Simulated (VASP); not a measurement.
# Si16AsC15 (a cell with a defect) in VASP: a series of runs

The runs below take Si16AsC15 (a cell with a defect) through single point, with PBE.

Everything below comes from runs of VASP 6.6.1. Logs are shortened: lines on timing, memory, paths and dates and some standing lists are left out, and cuts for length are marked.

### 1 The cell of the first run

The cell holds a defect, 32 atoms: a = 7.586 Å, b = 7.586 Å, c = 7.586 Å, α = 109.47°, β = 109.47°, γ = 109.47°.

### 2 Single point, PBE

File INCAR:

```
SYSTEM = Si16AsC15
PREC = Accurate
ENCUT = 520
EDIFF = 1E-6
ISMEAR = -1
SIGMA = 0.01
LREAL = Auto
LASPH = .TRUE.
NELM = 120
ALGO = Normal
ISIF = 2
LWAVE = .FALSE.
LCHARG = .TRUE.
GGA = PE
LELF = .TRUE.
LVHAR = .TRUE.
NBANDS = 86
NELECT = 130.0
GGA_COMPAT = .FALSE.
```

File KPOINTS:

```
Automatic mesh
0
G
  1 1 1
  0 0 0
```

File POSCAR:

```
Si16AsC15
1.0
   -4.3797049987      4.3797049987     -4.3797049987
    4.3797049987      4.3797049987      4.3797049987
    4.3797049987     -4.3797049987     -4.3797049987
Si C As
16 15 1
Direct
    0.0042139383      0.0095559383      0.7528048562
    0.0002764708      0.2535311879      0.5044610248
   -0.0018970037      0.5066316308      0.2497716076
    0.0020367616      0.7544051217      0.0054669605
    0.2463305187     -0.0012411969      0.4940861084
    0.2171242602      0.2519065467      0.2497757581
    0.2654645684      0.5145094646      0.0140587604
    0.2568563024      0.7544390104      0.7506590459
    0.5012312246     -0.0825856080      0.2498174087
    0.5011772676      0.2518923287     -0.0342836998
    0.5011712858      0.5066395687      0.7467264568
    0.5011878275      0.7502098923      0.4849385184
    0.7455367052     -0.0012190086     -0.0050514693
    0.7558592082      0.2535234502      0.7488587882
    0.7852527024      0.5358889152      0.5338467152
    0.7362403917      0.7502197032      0.2497892997
   -0.0074282848     -0.0006920743     -0.0042271460
    0.0045891541      0.2557893958      0.7531844636
    0.0098407951      0.5079353210      0.5044137484
   -0.0024489624      0.7523600228      0.2497640144
    0.2471706799     -0.0007031843      0.7411417395
    0.2465677366      0.2533410233      0.5037909598
    0.2405307412      0.5004163783      0.2496666919
    0.2385926229      0.7426194108     -0.0128000547
    0.5011199869      0.0053427479      0.5123819589
    0.5010591718      0.5003845989     -0.0108834136
    0.5011734886      0.7523910113      0.7461993442
    0.7638120336      0.0053985310      0.2497290523
    0.7552014556      0.2533376292     -0.0048480398
    0.7558073340      0.5079323495      0.7584343964
    0.7618163572      0.7609690505      0.5104375060
    0.5011502480      0.2312029805      0.2497461794
```

Potentials or basis: VASP PAW PBE potentials, release 64 (Si, C, As).

Command:

```
> cat potpaw_PBE.64/Si/POTCAR potpaw_PBE.64/C/POTCAR potpaw_PBE.64/As/POTCAR > POTCAR
> mpirun -np 1 vasp_gam > vasp.out
```

OUTCAR:

```text
SYSTEM = Si16AsC15
   PREC = Accurate
   ENCUT = 520
   EDIFF = 1E-6
   ISMEAR = -1
   LREAL = Auto
   LASPH = .TRUE.
   NELM = 120
   ISIF = 2
   GGA = PE
   NELECT = 130.0

 ion  position               nearest neighbor table
   1  0.004  0.010  0.753-  31 1.85  18 1.87  17 1.90  21 1.90  15 2.94   2 3.05  14 3.05  10 3.09
                             6 3.09  13 3.10   5 3.10  16 3.12  12 3.12   7 3.13   8 3.15   4 3.15
   2  0.000  0.254  0.504-  18 1.87  22 1.87  28 1.87  19 1.91   6 2.92  14 3.03   1 3.05  15 3.09
                             5 3.10   8 3.10  11 3.10  16 3.12   3 3.15
   3  0.998  0.507  0.250-  23 1.86  20 1.87  29 1.90  19 1.90   6 2.94   4 3.05   5 3.05  10 3.09
                            15 3.09   8 3.10  14 3.10   7 3.12  12 3.12  16 3.13   2 3.15  13 3.15
   4  0.002  0.754  0.005-  20 1.87  30 1.87  24 1.87  17 1.91  15 2.93   5 3.03   3 3.05   6 3.09
                            13 3.10  14 3.10  11 3.10   7 3.12   1 3.15
   5  0.246  0.999  0.494-  20 1.87  21 1.87  25 1.87  22 1.91  10 2.93   4 3.03   3 3.05   6 3.09
                             2 3.10   1 3.10   8 3.10  12 3.12  11 3.15
   6  0.217  0.252  0.250-  23 1.83  17 1.86  22 1.86  32 2.21   2 2.92  13 2.93   3 2.94  11 3.09
                             1 3.09   5 3.09   4 3.09   7 3.10  12 3.10
   7  0.265  0.515  0.014-  24 1.88  23 1.89  26 1.89  18 1.97   9 2.51  16 2.92  12 2.92   6 3.10
                            10 3.10  11 3.12   3 3.12   4 3.12   8 3.12   1 3.13
   8  0.257  0.754  0.751-  27 1.87  19 1.87  24 1.87  21 1.91  15 2.93  13 3.03  11 3.05  10 3.09
                             5 3.10   2 3.10   3 3.10   7 3.12   1 3.15
   9  0.501  0.917  0.250-  25 1.88  28 1.88  24 1.88  32 2.38  16 2.51  12 2.51   7 2.51
  10  0.501  0.252  0.966-  26 1.83  21 1.86  29 1.86  32 2.21  14 2.92   5 2.93  11 2.94   3 3.09
                             1 3.09   8 3.09  13 3.09   7 3.10  16 3.10
  11  0.501  0.507  0.747-  26 1.86  27 1.87  22 1.90  30 1.90  10 2.94   8 3.05  13 3.05   6 3.09
                            15 3.09   4 3.10   2 3.10   7 3.12  16 3.12  12 3.13  14 3.15   5 3.15
  12  0.501  0.750  0.485-  25 1.88  31 1.89  23 1.89  27 1.98   9 2.51  16 2.91   7 2.92   6 3.10
                            15 3.10   1 3.12   3 3.12  14 3.12   5 3.12  11 3.13
  13  0.746  0.999  0.995-  27 1.87  17 1.87  28 1.87  29 1.91   6 2.93   8 3.03  11 3.05  10 3.09
                            14 3.10   1 3.10   4 3.10  16 3.12   3 3.15
  14  0.756  0.254  0.749-  18 1.87  29 1.87  25 1.87  30 1.91  10 2.92   2 3.03   1 3.05  15 3.09
                            13 3.10   4 3.10   3 3.10  12 3.12  11 3.15
  15  0.785  0.536  0.534-  31 1.83  19 1.86  30 1.86  32 2.21   8 2.93   4 2.93   1 2.94   3 3.09
                            11 3.09  14 3.09   2 3.09  12 3.10  16 3.10
  16  0.736  0.750  0.250-  28 1.88  31 1.89  26 1.89  20 1.98   9 2.51  12 2.91   7 2.92  10 3.10
                            15 3.10   1 3.12  11 3.12   2 3.12  13 3.12   3 3.13
  17  0.993  0.999  0.996-   6 1.86  13 1.87   1 1.90   4 1.91
  18  0.005  0.256  0.753-   1 1.87  14 1.87   2 1.87   7 1.97
  19  0.010  0.508  0.504-  15 1.86   8 1.87   3 1.90   2 1.91
  20  0.998  0.752  0.250-   3 1.87   4 1.87   5 1.87  16 1.98
  21  0.247  0.999  0.741-  10 1.86   5 1.87   1 1.90   8 1.91
  22  0.247  0.253  0.504-   6 1.86   2 1.87  11 1.90   5 1.91
[... 201 lines left out ...]
     AMIX     =   0.40;   BMIX     =  1.00
     AMIX_MAG =   1.60;   BMIX_MAG =  1.00
  volume/ion in A,a.u.               =      10.50        70.87
  Fermi-wavevector in a.u.,A,eV,Ry     =   1.192864  2.254187 19.360078  1.422926
  Thomas-Fermi vector in A             =   2.328892
   LORBIT       =      0    0 simple, 1 ext, 2 COOP (PROOUT), +10 PAW based schemes
   GGA     = PE    functional components
   LHFCALC =     F    Hartree Fock is set to
   AEXX    =    0.0000 exact exchange contribution
   IVDW    =     0    specifies the selected vdW correction
   LEPSILON=     F    determine dielectric tensor
   LRPA    =     F    only Hartree local field effects (RPA)
 non-spin polarized calculation
  energy-cutoff  :      520.00
  volume of cell :      336.04
 maximum number of plane-waves:      4475
   NGX = 29   NGY = 29   NGZ = 29

 number of electron     129.9999998 magnetization

 Free energy of the ion-electron system (eV)
  ---------------------------------------------------
  ext. energy  EPLUGINS =         0.00000000
  ---------------------------------------------------
  free energy    TOTEN  =      -219.74443240 eV

  energy without entropy =     -219.74443240  energy(sigma->0) =     -219.74443240

 E-fermi :   8.9883     XC(G=0): -11.4143

 val. band max:        8.7490709982   @ k =   0.0000   0.0000   0.0000
 cond. band min:       9.7469867883   @ k =   0.0000   0.0000   0.0000
 fundamental gap:      0.9979157901
 Fermi energy:         8.9882834316

 k-point     1 :       0.0000    0.0000    0.0000
  band No.  band energies     occupation
      1      -7.2750      2.00000
      2      -4.6726      2.00000
      3      -4.4666      2.00000
      4      -4.4646      2.00000
      5      -4.3545      2.00000
      6      -4.3534      2.00000
[... 69 lines left out ...]
     76      13.5196      0.00000
     77      13.5628      0.00000
 [bands above 77 left out]

------------------------ aborting loop because EDIFF is reached ----------------------------------------

  FORCE on cell =-STRESS in cart. coord.  units (eV):
  Direction    XX          YY          ZZ          XY          YZ          ZX
  --------------------------------------------------------------------------------------
  -------------------------------------------------------------------------------------
  Total       34.2625492     34.2496817     34.2686429      0.2032899      0.1821037      0.1738191
  in kB      163.3562241    163.2948745    163.3852773      0.9692413      0.8682299      0.8287307
  external PRESSURE =     163.3454586 kB  Pullay stress =       0.0000000 kB

 VOLUME and BASIS-vectors are now :
 -----------------------------------------------------------------------------
  energy-cutoff  :      520.00
  volume of cell :      336.04
      direct lattice vectors                 reciprocal lattice vectors
    -4.379704999  4.379704999 -4.379704999     0.000000000  0.114162940 -0.114162940
     4.379704999  4.379704999  4.379704999     0.114162940  0.114162940  0.000000000
     4.379704999 -4.379704999 -4.379704999     0.114162940  0.000000000 -0.114162940

 POSITION                                       TOTAL-FORCE (eV/Angst)
 -----------------------------------------------------------------------------------
      3.32046     -3.23676     -3.27367        -0.283961     -0.285944     -0.689823
      3.31857     -1.09779     -1.10021        -0.195500      0.650730      0.318675
     -1.05857      5.49637     -3.24643        -0.291322     -0.689494     -0.291537
      3.31910      3.28905      3.27121        -0.199220      0.330018      0.648068
      5.45937      3.28917      1.13146         0.648912      0.322151     -0.198347
      1.24628      0.96027     -0.94161         0.448086     -1.010681      0.447430
[... 24 lines left out ...]
      2.23185      4.43379     -2.23928        -0.019779     -0.018413      1.008997
     -0.08847      2.11368     -2.27610        -0.344466     -0.333521     -0.347175
 -----------------------------------------------------------------------------------
    total drift:                               -0.025081     -0.027646     -0.016970

  FREE ENERGIE OF THE ION-ELECTRON SYSTEM (eV)
  ---------------------------------------------------
  free  energy   TOTEN  =      -219.7444323979 eV

  energy  without entropy=     -219.7444323979  energy(sigma->0) =     -219.74443240
```

OSZICAR:

```text
N       E                     dE             d eps       ncg     rms          rms(c)
DAV:   1     0.902576414971E+03    0.90258E+03   -0.67051E+04   172   0.144E+03
DAV:   2    -0.142268706808E+03   -0.10448E+04   -0.96521E+03   258   0.283E+02
DAV:   3    -0.246877557515E+03   -0.10461E+03   -0.10321E+03   208   0.878E+01
DAV:   4    -0.250108849431E+03   -0.32313E+01   -0.32157E+01   208   0.167E+01
DAV:   5    -0.250181800260E+03   -0.72951E-01   -0.72895E-01   194   0.267E+00    0.356E+01
DAV:   6    -0.220598502056E+03    0.29583E+02   -0.10051E+02   192   0.247E+01    0.162E+01
DAV:   7    -0.219888218177E+03    0.71028E+00   -0.10165E+01   216   0.828E+00    0.720E+00
DAV:   8    -0.219749997568E+03    0.13822E+00   -0.66275E-01   200   0.230E+00    0.202E+00
DAV:   9    -0.219742000853E+03    0.79967E-02   -0.97054E-02   200   0.964E-01    0.336E-01
DAV:  10    -0.219743552877E+03   -0.15520E-02   -0.98517E-03   192   0.283E-01    0.217E-01
DAV:  11    -0.219744371594E+03   -0.81872E-03   -0.16520E-03   184   0.131E-01    0.682E-02
DAV:  12    -0.219744426324E+03   -0.54730E-04   -0.19808E-04   208   0.449E-02    0.340E-02
DAV:  13    -0.219744430809E+03   -0.44844E-05   -0.43173E-05   232   0.224E-02    0.114E-02
DAV:  14    -0.219744431882E+03   -0.10732E-05   -0.78874E-06   184   0.848E-03    0.491E-03
DAV:  15    -0.219744432398E+03   -0.51605E-06   -0.19834E-06   104   0.445E-03
   1 F= -.21974443E+03 E0= -.21974443E+03  d E =-.203580E-10
```

Run time: 98 s. Hardware: 1 thread of Intel Xeon (Emerald Rapids), shared host; peak memory 0.42 GiB.

What came out:

```yaml
Free_energy: -219.7444 eV
Largest_force: 2.655 eV/Å
```

Forces in eV/Å, atoms in the order of the input:
```
Si  -0.284 -0.286 -0.690
Si  -0.196  0.651  0.319
Si  -0.291 -0.689 -0.292
Si  -0.199  0.330  0.648
Si   0.649  0.322 -0.198
Si   0.448 -1.011  0.447
Si  -0.973 -0.978  0.828
Si   0.325 -0.198  0.648
Si   1.529  1.524  1.547
Si  -1.009  0.447  0.446
Si  -0.694 -0.290 -0.291
Si   0.850 -1.006 -0.995
Si   0.322  0.650 -0.195
Si   0.648 -0.193  0.319
Si   0.445  0.442 -1.008
Si  -1.011  0.853 -1.006
C   -0.135  0.146 -0.062
C    0.011  0.009 -0.088
C   -0.131 -0.055  0.149
C    0.023 -0.097  0.018
C    0.146 -0.136 -0.051
C   -0.065  0.149 -0.130
C   -0.023  0.997 -0.026
C   -0.076 -0.081 -0.851
C   -0.863 -0.080 -0.081
C    0.997 -0.020 -0.019
C   -0.092  0.019  0.017
C   -0.082 -0.873 -0.084
C    0.148 -0.058 -0.132
C   -0.052 -0.136  0.152
C   -0.020 -0.018  1.009
As  -0.344 -0.334 -0.347
```

Caveat: the k points lie up to 1.01 Å⁻¹ apart, too coarse for converged energies, forces and pressures; the cell carries a net charge on a neutralising background, which shifts energy and pressure; the cell is charged against a uniform background, so pressure and absolute levels hang on convention.

### 3 Single point, PBE

File INCAR:

```
PREC = Accurate
ENCUT = 520
EDIFF = 1E-6
ISMEAR = -1
SIGMA = 0.01
LREAL = Auto
LASPH = T
NELM = 120
ALGO = Normal
ISIF = 2
LWAVE = F
LCHARG = F
GGA = PE
NBANDS = 86
NELECT = 130.0
GGA_COMPAT = F
```

File KPOINTS:

```
Automatic mesh
0
Gamma
  1 1 1
  0.25 0.25 0.25
```

POSCAR: that of step 2 with these lines changed.

```diff
@@ -2,5 +2,5 @@
 1.0
-   -4.3797049987      4.3797049987     -4.3797049987
-    4.3797049987      4.3797049987      4.3797049987
-    4.3797049987     -4.3797049987     -4.3797049987
+   -4.3797050000      4.3797050000     -4.3797050000
+    4.3797050000      4.3797050000      4.3797050000
+    4.3797050000     -4.3797050000     -4.3797050000
 Si C As
```

Potentials or basis: VASP PAW PBE potentials, release 64 (Si, C, As).

Command:

```
> cat potpaw_PBE.64/Si/POTCAR potpaw_PBE.64/C/POTCAR potpaw_PBE.64/As/POTCAR > POTCAR
> mpirun -np 1 vasp_std > vasp.out
```

Wall time 68 s (1 thread of Intel Xeon 8481C, shared host); peak memory 0.46 GiB.

The run converged. Its results:

```
Free energy   : -219.0895 eV
Largest force : 0.059 eV/Å
```

Forces on the atoms (eV/Å):
```
Si   0.000 -0.002  0.007
Si  -0.003  0.000 -0.002
Si  -0.005  0.008 -0.004
Si  -0.005  0.006 -0.003
Si  -0.002  0.002 -0.006
Si   0.033 -0.028  0.033
Si   0.006  0.002 -0.007
Si   0.000 -0.003 -0.003
Si  -0.005 -0.008  0.001
Si  -0.026  0.032  0.032
Si   0.004 -0.004 -0.005
Si   0.005 -0.010 -0.004
Si   0.002 -0.001 -0.004
Si  -0.002 -0.001 -0.002
Si   0.033  0.031 -0.025
Si  -0.012  0.007 -0.012
C    0.000  0.000 -0.004
C   -0.007 -0.010  0.002
C    0.003  0.002  0.001
C   -0.001 -0.003 -0.004
C    0.001 -0.002  0.006
C   -0.007  0.003  0.005
C    0.004 -0.004  0.001
C    0.010  0.005  0.010
C    0.004  0.004  0.008
C   -0.005  0.006  0.007
C    0.001 -0.004 -0.004
C    0.003 -0.004  0.005
C    0.001  0.000  0.002
C    0.005 -0.002  0.004
C    0.004  0.005  0.002
As  -0.037 -0.027 -0.038
```

Levels at points of the mesh, in eV from the Fermi level:
```tsv
k point	band 61	band 62	band 63	band 64	band 65	band 66	band 67	band 68	band 69	band 70
(0.25, 0.25, 0.25)	-2.70	-2.28	-2.28	-1.83	-0.26	0.97	0.97	1.29	1.47	1.50
```

Caveat: the k points lie up to 1.01 Å⁻¹ apart, too coarse for converged energies, forces and pressures; the cell carries a net charge on a neutralising background, which shifts energy and pressure; the cell is charged against a uniform background, so pressure and absolute levels hang on convention.
